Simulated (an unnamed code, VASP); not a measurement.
**Cross-check of CuS2 between VASP and the unnamed code**

One calculation is typed for both programs; each brings its own data sets. How far apart do they land? Of the first pair: The structure shown is the start of the unnamed-code relaxation below; VASP solves that cell, so the two are compared at the walk's first step.

Calculated with the unnamed code; plane waves, with VASP 6.6.1 beside it; PBEsol with D3(BJ).

### 1. Set-up

The cell holds 6 atoms: 4 S and 2 Cu. Cell: a = 5.563 Å, b = 5.664 Å, c = 16.033 Å, α = 90.0°, β = 90.0°, γ = 90.0°. It derives from CuS2. As first built, before any earlier steps moved the atoms or strained the cell (in the runner's words): kind sheets cut from a layered crystal; sheets 1. Vacuum lies along c.

### 2. The unnamed code: relaxation, PBEsol with D3(BJ)

The unnamed code runs on its default PAW (the set named soft_2) files.

The two programs are compared at the cell with which this relaxation starts, whose forces are those of its first step.

input.yaml

```yaml
crystal:
  lattice:
    - [5.563211, 0.0, 0.0]
    - [0.0, 5.664288, 0.0]
    - [0.0, 0.0, 16.033161339]
  atoms:
    - { symbol: S, position: [0.610506, 0.387603, 0.532219514] }
    - { symbol: S, position: [0.889494, 0.887603, 0.532219514] }
    - { symbol: Cu, position: [0.0, 0.5, 0.5] }
    - { symbol: Cu, position: [0.5, 0.0, 0.5] }
    - { symbol: S, position: [0.110506, 0.112397, 0.467780486] }
    - { symbol: S, position: [0.389494, 0.612397, 0.467780486] }
kpoints:
  mp_grid: { grid: [6, 6, 1] }
scf:
  occupations: { method: fermi_dirac, width: 0.05 }
  n_extra_bands: 8
hamiltonian:
  xc: pbesol
  pseudopotentials: { kind: paw }
  dispersion: d3bj
output:
  forces: true
  write_potential: true
  volumetric_format: []
relax:
  f_tol: 0.03
  max_steps: 45
  cell: { fix: [c, alpha, beta] }
```

Started as:

```bash
$ dft run input.yaml --threads 4 --pin off --max-ram 12288MiB --backend cpu --events-out ev --progress --plain --runs-dir out
```

Numbers of over 12 decimals in the logs are rounded to 6 here.

The log of the run:

```text
scf.n_extra_bands = 8 over 31 filled bands (N_el = 62.0): the run solves 39 bands
Engine: dft, aarch64-unknown-linux-gnu
Pseudopotentials: kind: paw
Pseudopotential: S, paw, valence charge 6, recommended cutoff 420 eV (normal), S.paw
Pseudopotential: Cu, paw, valence charge 19, recommended cutoff 420 eV (normal), Cu.paw
Functional definition: PBEsol
  exchange = pbesol_x
  correlation = pbesol_c
Crystal: 6 atoms, lattice volume = 505.231 Å³
Basis set: ecut = 420 eV, 9889 PW (Γ), exchange–correlation on 80×80×216 points (8 copies of the dense FFT grid, shifted against one another)
Bands: 39, of which v1, the nominal top of the filled ones, is band 31 counted from 1 (30 counted from 0)
Symmetry: 4 space group operations
Space group: P21/c (ITA 14), of the structure as read, at distance tolerance 8.0e-5 Å
k-points: 16 of 36
Non-local potential: S, projectors of the file, l = 0: 2, l = 1: 2, l = 2: 2
Non-local potential: Cu, projectors of the file, l = 0: 3, l = 1: 2, l = 2: 3, l = 3: 1
PAW form: soft (Blöchl's): semilocal exchange-correlation on the pseudo side does not see the compensation charge
PAW frozen core: S, regenerated for the run's functional, and the local potential with it (the file was generated under x = pbe(κ = 0.804, μ = 0.219515), c = pbe(β = 0.066725))
PAW frozen core: Cu, regenerated for the run's functional, and the local potential with it (the file was generated under x = pbe(κ = 0.804, μ = 0.219515), c = pbe(β = 0.066725))
PAW one-centre angular grid: S, 110 points (default); XC on 64 Gauss nodes
PAW one-centre angular grid: Cu, 590 points (default); XC on 64 Gauss nodes
Initial density: superposition of atomic densities (neutral atoms: chi_scale 0, normalization atom), corrected by the library's trained network
Initial wavefunctions: pseudopotential atomic-orbital guess
Functional: x = pbesol(κ = 0.804, μ = 0.123457), c = pbesol(β = 0.046)
SCF iter   1: F=—  HF=-16717.734865 eV  |F-HF|=—  |Δ(HF+E_count)|=         —  Δρ=3.15e-3  dr2=2.49e-2  ethr=1.77e-3  ⟨swp⟩=8.3  Hψ=3115  notcnv=0  defer=7
preconditioner: auto → LDOS  [metal: Δε(μ)=0.022 eV  Ē_g=8.531 eV  σ=0.050 eV  W_gap=0.11  n_scr=60 (ndim 8)  ℏωp=11.2 eV  f_vac=0.726  D(μ)=6.51/eV (n_scr^D=26)  β→1.0]
SCF iter   2: F=—  HF=-16717.738131 eV  |F-HF|=—  |Δ(HF+E_count)|=   3.27e-3  Δρ=3.24e-3  dr2=2.62e-2  ethr=4.01e-5  ⟨swp⟩=2.0  Hψ=1337  notcnv=0  defer=39
SCF iter   3: F=—  HF=-16717.732297 eV  |F-HF|=—  |Δ(HF+E_count)|=   5.83e-3  Δρ=8.28e-4  dr2=2.02e-3  ethr=4.01e-5  ⟨swp⟩=2.0  Hψ=1159  notcnv=0  defer=39
SCF iter   4: F=—  HF=-16717.732344 eV  |F-HF|=—  |Δ(HF+E_count)|=   4.69e-5  Δρ=2.65e-4  dr2=2.39e-4  ethr=3.26e-6  ⟨swp⟩=2.5  Hψ=1001  notcnv=0  defer=39
SCF iter   5: F=—  HF=-16717.732292 eV  |F-HF|=—  |Δ(HF+E_count)|=   5.16e-5  Δρ=1.31e-4  dr2=5.83e-5  ethr=3.86e-7  ⟨swp⟩=2.2  Hψ=949  notcnv=0  defer=39
SCF iter   6: F=—  HF=-16717.732023 eV  |F-HF|=—  |Δ(HF+E_count)|=   2.69e-4  Δρ=5.43e-5  dr2=1.13e-5  ethr=9.40e-8  ⟨swp⟩=3.0  Hψ=1029  notcnv=0  defer=39
SCF iter   7: F=—  HF=-16717.732041 eV  |F-HF|=—  |Δ(HF+E_count)|=   1.80e-5  Δρ=2.40e-5  dr2=2.05e-6  ethr=1.83e-8  ⟨swp⟩=2.1  Hψ=857  notcnv=0  defer=39
SCF iter   8: F=—  HF=-16717.732046 eV  |F-HF|=—  |Δ(HF+E_count)|=   5.18e-6  Δρ=1.34e-5  dr2=6.66e-7  ethr=3.30e-9  ⟨swp⟩=1.0  Hψ=585  notcnv=0  defer=39
SCF iter   9: F=-16717.732047 eV  HF=-16717.732047 eV  |F-HF|=2.25e-7  |Δ(HF+E_count)|=   4.68e-7  Δρ=3.33e-6  dr2=4.70e-8  ethr=1.61e-10  ⟨swp⟩=7.9  Hψ=4456  notcnv=0
SCF 1 converged in 9 iterations: F = -16717.732047 eV  dr2 = 4.70e-8
  greatest PAW one-centre occupation: 1.000 electrons in one spin orbital (limit 2), on the Cu atom at site 3 (counted from 0), in its partial waves of l = 0
relax step   1: F+E_penalty+E_count = -16717.73204701 eV  Δ(F+E_penalty+E_count) = +0.000e0 eV  max|allowed force component| = 3.410e-1 eV/Å  Δτ_max = 0.0000 Å  P = -1.000 GPa  Ω = 505.231 Å³  fix = [c, alpha, beta]  reactions: c -0.143 GPa; alpha +0.224 GPa/rad  (9 SCF iters, dr2 threshold 1.00e-7 eV, accepted)
[...]
relax step   4: F+E_penalty+E_count = -16717.90082401 eV  Δ(F+E_penalty+E_count) = -6.618e-3 eV  max|allowed force component| = 7.618e-2 eV/Å  Δτ_max = 0.0428 Å  P = -0.007 GPa  Ω = 487.143 Å³  energy of the carried Pulay correction = +7.721e-4 eV  fix = [c, alpha, beta]  reactions: c -0.018 GPa; alpha -0.045 GPa/rad  (8 SCF iters, dr2 threshold 1.99e-7 eV, accepted)
[...]
relax step   5: F+E_penalty+E_count = -16717.90227188 eV  Δ(F+E_penalty+E_count) = -1.448e-3 eV  max|allowed force component| = 3.021e-3 eV/Å  Δτ_max = 0.0091 Å  P = +0.001 GPa  Ω = 488.299 Å³  energy of the carried Pulay correction = +7.219e-4 eV  fix = [c, alpha, beta]  reactions: c -0.002 GPa; alpha -0.000 GPa/rad  (7 SCF iters, dr2 threshold 3.63e-7 eV, accepted)
[...]
relax step   6: F+E_penalty+E_count = -16717.90142859 eV  Δ(F+E_penalty+E_count) = +8.433e-4 eV  max|allowed force component| = 2.922e-3 eV/Å  Δτ_max = 0.0000 Å  P = +0.001 GPa  Ω = 488.299 Å³  fix = [c, alpha, beta]  reactions: c -0.003 GPa; alpha -0.001 GPa/rad  stress off target by 2.00e-2 GPa on what of the cell is left free  SCF on the basis re-selected at this cell (its energy is not comparable with the rows above)  (8 SCF iters)
basis re-selected at this cell: Δ(F+E_penalty+E_count) = +8.433e-4 eV, ΔP = +0.001 GPa vs the last step (what re-selecting the basis moved, of the pressure what is left beyond the Pulay correction that the steps carried, after the strain that the cell walked since its last selection, with what the two solves' SCF thresholds leave and, on support functions, any second-order correction that the steps lacked; it is no m [...]
SCF converged after 8 iterations
Free energy (F): -16717.901429 eV
Harris-Foulkes:  -16717.901429 eV  (|F-HF|=1.52e-9)
Internal energy: -16717.851749 eV  (E = F + TS)
E sigma→0 (E₀):  -16717.876589 eV
Entropy (-TS):   -0.049679 eV (-8.280 meV/atom)
Fermi energy:    -1.995019 eV
--- Per-component energies (eV) ---
  E_band       = -1664.445867
  E_kinetic    = 1025.936359
  E_local      = -34938.803155  (includes V_loc(G=0)·N_el)
  E_nonlocal   = 901.786165
  E_hartree    = 16422.354655
  E_xc         = -559.876821
  E_vxc        = -576.602813  (∫ρ·V_xc dr)
  E_paw        = -5590.882122  (= ΣΔE_a)
  E_vpaw       = -921.472127  (= ΣTr[D̂ρ^β])
  E_aug_tail   = 0.000515  (compensation charges beyond the density's cutoff)
  E_ewald      = 6021.688027
  E_disp       = -0.715573  (pairwise vdW)
  E_core_change = 0.660202  (= ΣΔE_core)
  E_smearing   = -0.049679  (= −TS)
  E_closure    = -0.000000  (closes the sum)
  Σ components = -16717.901429   (vs F -16717.901429, Δ=0.00e0)
--- Forces (eV/Å), atoms counted from 1 ---
  atom   1  S     -0.00292195     0.00114595     0.00076164
  atom   2  S      0.00292195     0.00114595     0.00076164
  atom   3  Cu     0.00000000     0.00000000     0.00000000
  atom   4  Cu     0.00000000     0.00000000     0.00000000
  atom   5  S     -0.00292195    -0.00114595    -0.00076164
  atom   6  S      0.00292195    -0.00114595    -0.00076164
  max |Σ_I F_I| component: 0.00e0 eV/Å
--- Stress (GPa, compression-positive) ---
        0.019983       0.000000       0.000000
        0.000000      -0.013116       0.000661
        0.000000       0.000661      -0.003415
  P = ⅓ Tr σ = 0.0012 GPa (0.012 kbar)
--- Band table (eV; the first three rows and the last of 16) ---
  k-point 0: bands = [... 27 lower, -4.5615, -3.9558, -2.9816, -1.9218, -0.2183, 0.4958, 0.5457, 1.6450, ... 4 higher]
  k-point 1: bands = [... 27 lower, -4.5655, -3.9326, -2.9936, -1.9958, -0.7974, 0.3257, 0.5162, 1.7468, ... 4 higher]
  k-point 2: bands = [... 27 lower, -4.5901, -3.7337, -2.9653, -2.0642, -1.7161, 0.0080, 0.2156, 1.7132, ... 4 higher]
  k-point 15: bands = [... 27 lower, -4.5651, -3.3435, -3.3435, -3.0746, -3.0746, 1.0739, 1.0739, 1.8024, ... 4 higher]
--- Relaxed structure (5 steps of the walk, 5 accepted, 1 SCFs on fresh bases) ---
  F+E_penalty+E_count = -16717.90142859 eV   max|allowed force component| = 2.922e-3 eV/Å   (the final SCF, on the basis selected at the relaxed cell)
  cell:  # Å, volume = 488.2987 Å³
    - [5.473342, 0.0, 0.0]
    - [0.0, 5.564342, 0]
    - [0.0, 0, 16.033161339]
  atoms:
    - { symbol: S, position: [0.617816, 0.379216, 0.527567] }
    - { symbol: S, position: [0.882184, 0.879216, 0.527567] }
    - { symbol: Cu, position: [0.0, 0.5, 0.5] }
    - { symbol: Cu, position: [0.5, 0, 0.5] }
    - { symbol: S, position: [0.117816, 0.120784, 0.472433] }
    - { symbol: S, position: [0.382184, 0.620784, 0.472433] }
```

It took 35 s on 4 threads of Arm Neoverse V1, shared host; peak memory 1 GiB.

### 3. VASP: single point, PBEsol with D3(BJ), start cell, pair 1

The same cell, functional, mesh and smearing now go to VASP, with its own data sets.

Lines of VASP's logs that name or quote its potential files are left out.

INCAR

```
SYSTEM = CuS2
PREC = Accurate
ENCUT = 520
EDIFF = 1E-06
NELM = 120
ISMEAR = -1
SIGMA = 0.05
LREAL = .FALSE.
ALGO = Normal
GGA = PS
IVDW = 12
NBANDS = 29
LASPH = .TRUE.
LORBIT = 11
LWAVE = .FALSE.
LCHARG = .FALSE.
ISIF = 2
GGA_COMPAT = .FALSE.
KPAR = 2
```

POSCAR

```
CuS2
1.0
    5.5632110000      0.0000000000      0.0000000000
    0.0000000000      5.6642880000      0.0000000000
    0.0000000000      0.0000000000     16.0331610000
S Cu
4 2
Direct
    0.6105060549      0.3876029962      0.5322195043
    0.8894940350      0.8876029962      0.5322195043
    0.1105059650      0.1123970038      0.4677804957
    0.3894939451      0.6123970038      0.4677804957
    0.0000000000      0.5000000000      0.5000000312
    0.4999999101      0.0000000000      0.5000000312
```

KPOINTS

```
Automatic mesh
0
Gamma
6 6 1
0 0 0
```

The projector-augmented-wave data sets are S and Cu (PBE family, release 64).

Started as:

```bash
$ mpirun -np 2 vasp_std
```

The log of the run:

```text
[banner, memory and clock lines left out]
running    2 mpi-ranks, on    1 nodes
 distrk:  each k-point on    1 cores,    2 groups
 distr:  one band on    1 cores,    1 groups

 POSCAR found type information on POSCAR S Cu
 POSCAR found :  2 types and       6 ions
|                                                                             |
|               ----> ADVICE to this user running VASP <----                  |
|                                                                             |
|     You enforced a specific xc type in the INCAR file but a different       |
|     [... a line on the potential file left out ...]
|     I HOPE YOU KNOW WHAT YOU ARE DOING!                                     |
|                                                                             |

 LDA part: xc-table for (Slater+PW92), standard interpolation
 POSCAR, INCAR and KPOINTS ok, starting setup
 FFT: planning ... GRIDC
 FFT: planning ... GRID_SOFT
 FFT: planning ... GRID
 WAVECAR not read
 entering main loop
       N       E                     dE             d eps       ncg     rms          rms(c)
DAV:   1     0.389247054944E+03    0.38925E+03   -0.15379E+04   928   0.122E+03
DAV:   2     0.485606256794E+02   -0.34069E+03   -0.31045E+03  1108   0.283E+02
DAV:   3    -0.247995159703E+02   -0.73360E+02   -0.71684E+02  1488   0.141E+02
DAV:   4    -0.293364569982E+02   -0.45369E+01   -0.43421E+01  1288   0.383E+01
DAV:   5    -0.295049080179E+02   -0.16845E+00   -0.16628E+00  1372   0.856E+00    0.237E+01
DAV:   6    -0.314297935272E+02   -0.19249E+01   -0.70509E+01  1199   0.188E+02    0.181E+01
DAV:   7    -0.258766670874E+02    0.55531E+01   -0.22448E+01  1216   0.122E+02    0.765E+00
DAV:   8    -0.266096628964E+02   -0.73300E+00   -0.74294E+00  1488   0.500E+01    0.600E+00
DAV:   9    -0.261021427458E+02    0.50752E+00   -0.32725E+00  1300   0.462E+01    0.135E+00
DAV:  10    -0.261055832872E+02   -0.34405E-02   -0.33750E-01  1435   0.134E+01    0.652E-01
DAV:  11    -0.261046002353E+02    0.98305E-03   -0.39848E-02  1480   0.333E+00    0.264E-01
DAV:  12    -0.261047350468E+02   -0.13481E-03   -0.45841E-03  1472   0.734E-01    0.118E-01
DAV:  13    -0.261046305877E+02    0.10446E-03   -0.82223E-04  1403   0.748E-01    0.241E-02
DAV:  14    -0.261047123037E+02   -0.81716E-04   -0.29346E-04  1447   0.128E-01    0.567E-02
[...]
DAV:  18    -0.261049369997E+02   -0.40199E-04   -0.10915E-05  1289   0.518E-02    0.999E-03
DAV:  19    -0.261049879170E+02   -0.50917E-04   -0.77716E-06  1090   0.649E-02    0.221E-03
DAV:  20    -0.261050200943E+02   -0.32177E-04   -0.18611E-06   793   0.135E-02    0.205E-03
DAV:  21    -0.261050452279E+02   -0.25134E-04   -0.18967E-06   857   0.232E-02    0.203E-03
DAV:  22    -0.261050493578E+02   -0.41299E-05   -0.55057E-07   684   0.157E-02    0.831E-04
DAV:  23    -0.261050525515E+02   -0.31937E-05   -0.50212E-07   644   0.838E-03    0.944E-04
DAV:  24    -0.261050537417E+02   -0.11902E-05   -0.33203E-07   659   0.995E-03    0.165E-04
DAV:  25    -0.261050538619E+02   -0.12019E-06   -0.19573E-07   704   0.353E-03
   1 F= -.26792136E+02 E0= -.26766315E+02  d E =-.516403E-01
```

OUTCAR, selected parts (step 3):

```text
ion  position               nearest neighbor table
   1  0.611  0.388  0.532-   4 2.05   5 2.32   6 2.34
   2  0.889  0.888  0.532-   3 2.05   6 2.32   5 2.34
   3  0.111  0.112  0.468-   2 2.05   6 2.32   5 2.34
   4  0.389  0.612  0.468-   1 2.05   5 2.32   6 2.34
   5  0.000  0.500  0.500-   1 2.32   4 2.32   2 2.34   3 2.34
   6  0.500  0.000  0.500-   3 2.32   2 2.32   4 2.34   1 2.34

  LATTYP: Found a simple orthorhombic cell.
 ALAT       =     5.5632110000
 B/A-ratio  =     1.0181688237
 C/A-ratio  =     2.8819976449

 Subroutine GETGRP returns: Found  4 space group operations
 (whereof  2 operations were pure point group operations)

The static configuration has the point symmetry S_2 .
 The point group associated with its full space group is C_2h.

 Found     16 irreducible k-points:

   k-points           NKPTS =     16   k-points in BZ     NKDIM =     16   number of bands    NBANDS=     29

   dimension x,y,z NGX =    42 NGY =   42 NGZ =  120
   dimension x,y,z NGXF=    84 NGYF=   84 NGZF=  240

   ENCUT  =  520.0 eV  38.22 Ry    6.18 a.u.  10.34 10.53 29.81*2*pi/ulx,y,z

   NELECT =      46.0000    total number of electrons

 k-points in reciprocal lattice and weights: Automatic mesh
   0.00000000  0.00000000  0.00000000       0.028
   0.16666667  0.00000000  0.00000000       0.056
   0.33333333  0.00000000  0.00000000       0.056
   0.50000000  0.00000000  0.00000000       0.028
   0.00000000  0.16666667  0.00000000       0.056
   0.16666667  0.16666667  0.00000000       0.111
   0.33333333  0.16666667  0.00000000       0.111
   0.50000000  0.16666667  0.00000000       0.056
   0.00000000  0.33333333  0.00000000       0.056
[...]
0.33333333  0.50000000  0.00000000       0.056
   0.50000000  0.50000000  0.00000000       0.028

 average (electrostatic) potential at core
       1 -95.0608       2 -95.0608       3 -95.0609       4 -95.0608       5 -73.8952
       6 -73.8952

 E-fermi :  -2.7139

 k-point     1 :       0.0000    0.0000    0.0000
  band No.  band energies     occupation
    ...
     18      -5.4837      2.00000
     19      -5.2424      2.00000
     20      -5.0365      2.00000
     21      -4.7148      2.00000
     22      -3.8383      2.00000
     23      -2.6137      0.23751
     24      -1.3054      0.00000
     25      -0.2247      0.00000
     26      -0.0947      0.00000
     27       0.7213      0.00000
    ...

 k-point     2 :       0.1667    0.0000    0.0000
  band No.  band energies     occupation
    ...
     18      -5.3932      2.00000
     19      -5.2484      2.00000
     20      -5.0286      2.00000
     21      -4.7259      2.00000
     22      -3.7790      2.00000
     23      -2.6214      0.27150
     24      -1.6325      0.00000
     25      -0.3444      0.00000
     26      -0.2820      0.00000
     27       0.9934      0.00000
    ...

 k-point     3 :       0.3333    0.0000    0.0000
  band No.  band energies     occupation
    ...
     18      -5.2695      2.00000
     19      -5.2454      2.00000
     20      -5.0625      2.00000
     21      -4.5506      2.00000
     22      -3.5920      2.00000
     23      -2.6147      0.24193
     24      -2.2966      0.00047
     25      -0.5554      0.00000
     26      -0.5104      0.00000
     27       1.1512      0.00000
    ...

 Edisp (eV)   -0.68708

  Total      -4.61314    -4.33314    -0.57565     0.00000    -0.54116     0.00000
  in kB     -14.62907   -13.74117    -1.82550     0.00000    -1.71610     0.00000
  external pressure =      -10.07 kB  Pullay stress =        0.00 kB

  energy-cutoff  :      520.00
  volume of cell :      505.23
      direct lattice vectors                 reciprocal lattice vectors
     5.563211000  0.000000000  0.000000000     0.179752305  0.000000000  0.000000000
     0.000000000  5.664288000  0.000000000     0.000000000  0.176544695  0.000000000
     0.000000000  0.000000000 16.033161000     0.000000000  0.000000000  0.062370733

 POSITION                                       TOTAL-FORCE (eV/Angst)
 -----------------------------------------------------------------------------------
      3.39637      2.19550      8.53316         0.196155     -0.262391     -0.251122
      4.94844      5.02764      8.53316        -0.196155     -0.262391     -0.251122
      0.61477      0.63665      7.50000         0.196155      0.262391      0.251122
      2.16684      3.46879      7.50000        -0.196155      0.262391      0.251122
      0.00000      2.83214      8.01658         0.000000      0.000000      0.000000
      2.78160      0.00000      8.01658         0.000000      0.000000      0.000000
 -----------------------------------------------------------------------------------
    total drift:                               -0.000433     -0.000044      0.001001

  FREE ENERGIE OF THE ION-ELECTRON SYSTEM (eV)
  ---------------------------------------------------
  free  energy   TOTEN  =       -26.7921355555 eV

  energy  without entropy=      -26.7404952422  energy(sigma->0) =      -26.76631540

 total charge
# of ion       s       p       d       tot
------------------------------------------
    1        1.349   2.280   0.000   3.628
    2        1.349   2.280   0.000   3.628
    3        1.349   2.280   0.000   3.628
    4        1.349   2.280   0.000   3.628
    5        0.398   0.343   9.181   9.923
    6        0.398   0.343   9.181   9.923
--------------------------------------------------
tot          6.193   9.805  18.362  34.359

[... 3 further parts left out ...]
```

(Continued in part 2 of 2.)

[Lines on the potential files, build, host, timing and source positions are cut from VASP's logs without a mark.]

[Logs are printed without paths, hosts, clocks, repeated set-up lines and the standing remarks that a program may print on its own settings, such as how far it seeks lower states.]

[Hosts, paths, dates, database ids (printed as entryN), source tags and the programs' standing remarks are cut or masked in the printed files.]

[VASP runs that did not converge can be left out without a line of their own.]
